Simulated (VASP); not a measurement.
# BiTeBr: zone-centre modes, functional by functional, part 3 of 3

Aim: the vibrations of BiTeBr at the zone centre, at several levels of theory. The starting structure is a computed structure from the Materials Project.

VASP 6.6.1.

Results so far: LDA A1 (2) 161.3 cm⁻¹; LDA at the given cell A1 (2) 154.3 cm⁻¹; PBEsol A1 (2) 159.6 cm⁻¹.

## (5) Modes with PBE

Level of this step: PBE; plane waves and PAW (Bi_d, Te, Br) (VASP).

PBE, the usual starting point, adds the gradient of the density. The cell comes from a relaxation at this level, not shown (118.04 Å³).

INCAR

```
SYSTEM = BiTeBr
PREC = Accurate
ENCUT = 450
EDIFF = 1E-08
NELM = 100
ISMEAR = 0
SIGMA = 0.03
LREAL = .FALSE.
ALGO = Normal
GGA = PE
NBANDS = 20
LORBIT = 11
LWAVE = .FALSE.
LCHARG = .FALSE.
KPAR = 4
IBRION = 8
LEPSILON = .TRUE.
LPEAD = .TRUE.
ISIF = 2
```

POSCAR

```
BiTeBr
1.0
    4.3457185429      0.0000000000      0.0000000000
   -2.1728592715      3.7635026558      0.0000000000
    0.0000000000      0.0000000000      7.2171841252
Bi Te Br
1 1 1
Direct
    0.0000000000      0.0000000000      0.0049468601
    0.3333333333      0.6666666667      0.2465918605
    0.6666666667      0.3333333333      0.7484612794
```

KPOINTS

```
Automatic mesh
0
Gamma
8 8 6
0 0 0
```

PAW data sets: Bi_d, Te and Br (PBE family, release 64).

On the command line:

```sh
> mpirun -np 4 vasp_std
```

The log of the run:

```text
[banner, memory and clock lines left out]
running    4 mpi-ranks, on    1 nodes
[...]
LDA part: xc-table for (Slater+PW92), standard interpolation
 POSCAR, INCAR and KPOINTS ok, starting setup
[...]
entering main loop
       N       E                     dE             d eps       ncg     rms          rms(c)
DAV:   1     0.218402111182E+03    0.21840E+03   -0.11682E+04  2016   0.114E+03
DAV:   2     0.876231826353E+01   -0.20964E+03   -0.20340E+03  2412   0.298E+02
DAV:   3    -0.997052533301E+01   -0.18733E+02   -0.18561E+02  2436   0.101E+02
DAV:   4    -0.105150057089E+02   -0.54448E+00   -0.54398E+00  2312   0.209E+01
[...]
DAV:  15    -0.101932464153E+02   -0.18662E-07   -0.32913E-08  2336   0.139E-03    0.601E-04
DAV:  16    -0.101932464627E+02   -0.47422E-07   -0.26230E-08  1928   0.104E-03    0.149E-04
DAV:  17    -0.101932464667E+02   -0.40195E-08   -0.23178E-09  1524   0.370E-04
   1 F= -.10193246E+02 E0= -.10193246E+02  d E =-.557811E-26
 Linear response reoptimize wavefunctions to high precision
[...]
RMM:  14    -0.141069290949E+00    0.11669E-08   -0.34516E-08 10155   0.614E-06    0.351E-07
 first order change of Fermi-energy   0.22195E-04
 force on displaced ion       3 direction 1 :  -1.329  -0.000  -0.000
 Born effective charge ion    3 direction 1 :  -2.789  -0.001  -0.000
 Linear response progress:
  Degree of freedom:   6/  6
       N       E                     dE             d eps       ncg     rms          rms(c)
RMM:   1    -0.158240106238E+00   -0.15824E+00    0.12522E-01  4396   0.158E+00
RMM:   2    -0.157931336453E+00    0.30877E-03   -0.23609E-03  3447   0.288E-01    0.803E-02
RMM:   3    -0.158068810607E+00   -0.13747E-03   -0.25137E-04  3798   0.954E-02    0.441E-02
RMM:   4    -0.158200523636E+00   -0.13171E-03   -0.61691E-05  3712   0.425E-02    0.206E-02
[...]
RMM:  13    -0.158253074737E+00   -0.56577E-09    0.12075E-07  4152   0.294E-05    0.676E-06
RMM:  14    -0.158253050270E+00    0.24467E-07    0.67803E-08  3863   0.123E-05    0.177E-06
RMM:  15    -0.158253040340E+00    0.99308E-08   -0.25805E-08  3795   0.698E-06    0.816E-07
 first order change of Fermi-energy  -0.39902E+00
 force on displaced ion       3 direction 3 :   0.000   0.000  -3.070
 Born effective charge ion    3 direction 3 :   0.000   0.000  -1.162
 Born effective charges drift removed
 Linear response finished
```

The job ended after 28 min (4 MPI ranks of AMD EPYC 7R43, shared host; peak memory 4.6 GiB).

Parts of OUTCAR (step 5):

```text
  Total        0.0032600      0.0032600      0.0001025     -0.0000000      0.0000000     -0.0000000
  in kB        0.0442499      0.0442499      0.0013916     -0.0000000      0.0000000     -0.0000000
  external PRESSURE =       0.0299638 kB  Pullay stress =       0.0000000 kB

 POSITION                                       TOTAL-FORCE (eV/Angst)
 -----------------------------------------------------------------------------------
      0.00000      0.00000      0.03570         0.000000     -0.000000     -0.001386
     -0.00000      2.50900      1.77970        -0.000000      0.000000      0.001461
      2.17286      1.25450      5.40178         0.000000     -0.000000     -0.000074
 -----------------------------------------------------------------------------------
    total drift:                                0.000000     -0.000000     -0.000210

 MACROSCOPIC STATIC DIELECTRIC TENSOR (including local field effects in DFT)
 ------------------------------------------------------
          10.243991    -0.000000    -0.000000
          -0.000000    10.243991     0.000000
          -0.000000     0.000000     4.591273
 ------------------------------------------------------

 MACROSCOPIC STATIC DIELECTRIC TENSOR IONIC CONTRIBUTION
 ------------------------------------------------------
          19.873831    -0.000000     0.000000
          -0.000000    19.873831    -0.000000
           0.000000    -0.000000     0.685797
 ------------------------------------------------------

[... 1 part as in an earlier step ...]

[... 1 further part left out ...]
```

With PBE the modes are A1 (2) 153.5, A1 (1) 110.0, E (2) 109.0, E (1) 68.5 cm⁻¹; the largest shift is -9.1 cm⁻¹, in E (1), from LDA.

## (6) The runs compared

```tsv
run	A1 (2)	E (2)	A1 (1)	E (1)	core minutes
LDA	161.3	117.2	110.8	77.6	62.9
LDA at the given cell	154.3	112.2	108.6	74.0	73.0
PBEsol	159.6	114.3	110.1	75.3	70.7
PBE	153.5	109.0	110.0	68.5	111.0
```

Modes are in cm⁻¹, degenerate ones as one, matched between runs by symmetry and order. A number in brackets counts the listed modes of one symmetry from the lowest. The symmetry labels come from an automatic analysis and can be wrong where levels nearly coincide. Core minutes are wall time times ranks of the run shown, on a shared host.

## (7) Outcome

| Property | Result |
| --- | --- |
| A1 (2), LDA | 161.3 cm⁻¹ |
| E (1), LDA | 77.6 cm⁻¹ |
| A1 (2), LDA at the given cell | 154.3 cm⁻¹ |
| E (1), LDA at the given cell | 74.0 cm⁻¹ |
| A1 (2), PBEsol | 159.6 cm⁻¹ |
| E (1), PBEsol | 75.3 cm⁻¹ |
| A1 (2), PBE | 153.5 cm⁻¹ |
| E (1), PBE | 68.5 cm⁻¹ |

In words: Among the runs matched mode by mode, on the cells relaxed at each level, the A1 (2) mode of BiTeBr, the highest of the listed ones in the run with LDA, lies between 153 cm⁻¹ (PBE) and 161 cm⁻¹ (LDA). Among the runs matched mode by mode, on the cells relaxed at each level, the E (1) mode of BiTeBr, the lowest of the listed ones in the run with LDA, lies between 68.5 cm⁻¹ (PBE) and 77.6 cm⁻¹ (LDA). Taking the given cell, +11.8 % in volume, instead of the one relaxed with LDA moves A1 (2) by -7.0 cm⁻¹. The edges differ by a +1.9 %, b +1.9 % and c +7.7 %. The dielectric constants and Born charges in the logs aren't compared here; at a small gap they can be far off, and in a run without a gap they mean nothing. The bonds form layers, and these levels lack the dispersion that acts between them, which bears on the cells and on modes in which layers move against each other. Spin-orbit coupling is left out, which can matter with elements this heavy. The relaxed cells differ from the given one by up to 7 % along an edge (LDA), so the modes are those of cells that far off. The frequencies are harmonic, and the splitting of polar modes by their long-range field is left out. Further runs on this material are not shown.

[Lines on the potential files, build, host, timing and source positions are cut from VASP's logs without a mark.]

[Logs are printed without paths, hosts, clocks, repeated set-up lines and the standing remarks that a program may print on its own settings, such as how far it seeks lower states.]

[Hosts, paths, dates, database ids (printed as entryN), source tags and the programs' standing remarks are cut or masked in the printed files.]
